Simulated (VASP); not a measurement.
Here is a VASP 6.6.1 calculation.

The input INCAR:

```
SYSTEM = Lu4AlSi4
  PREC = Accurate
  ENCUT = 520
  EDIFF = 1E-6
  ISMEAR = 0
  SIGMA = 0.1
  LREAL = .False.
  LASPH = .True.
  NELM = 60
  ALGO = Fast
  ISIF = 2
  LWAVE = .False.
  LCHARG = .True.
  GGA = PE
  LELF = .True.
  LVHAR = .True.
  NBANDS = 70
```

KPOINTS

```
regular mesh
0
Gamma
  2 3 3
  0 0 0
```

The input POSCAR:

```
Lu4AlSi4
1.0
    0.0000000000      0.0000000000      8.0196880000
    4.2173020000     -2.8372580000      2.0049220000
    4.2173020000      2.8372580000     -2.0049220000
Lu Si Al
4 4 1
Direct
    0.2441448120      0.7230665077      0.6983718906
    0.2441331893      0.3020689530      0.2773313366
    0.7576444609      0.6968201559      0.7246308097
    0.7576426770      0.2757811578      0.3035861723
    0.4073756377      0.7170380948      0.2833820790
    0.1241530070      0.2849293959      0.7155014482
    0.8776947343      0.7138786967      0.2865393430
    0.5944243432      0.2818830615      0.7185423290
    0.0009001919     -0.0005733487      0.0009954195
```

Potentials or basis: VASP PAW PBE potentials, release 64 (Lu, Si, Al).

The run is started by

```console
$ cat potpaw_PBE.64/Lu/POTCAR potpaw_PBE.64/Si/POTCAR potpaw_PBE.64/Al/POTCAR > POTCAR
$ mpirun -np 1 vasp_std > vasp.out
```

(1) Predict the band gap on the k mesh.

(2) Predict the pressure.

(3) Estimate the largest force.

Answers

(1) none (metal or under the smearing width).

(2) -1.3 GPa.

(3) 0.005 eV/Å.

Caveat: the k mesh is coarse (spacing up to 0.48 Å⁻¹), so the values aren't converged.

Run time: the PBE single point behind this (9 atoms in its input) took 6.7 min (wall time) on one MPI rank of Intel Xeon 6975P-C (Granite Rapids). The host was shared with other jobs, which can slow a run.
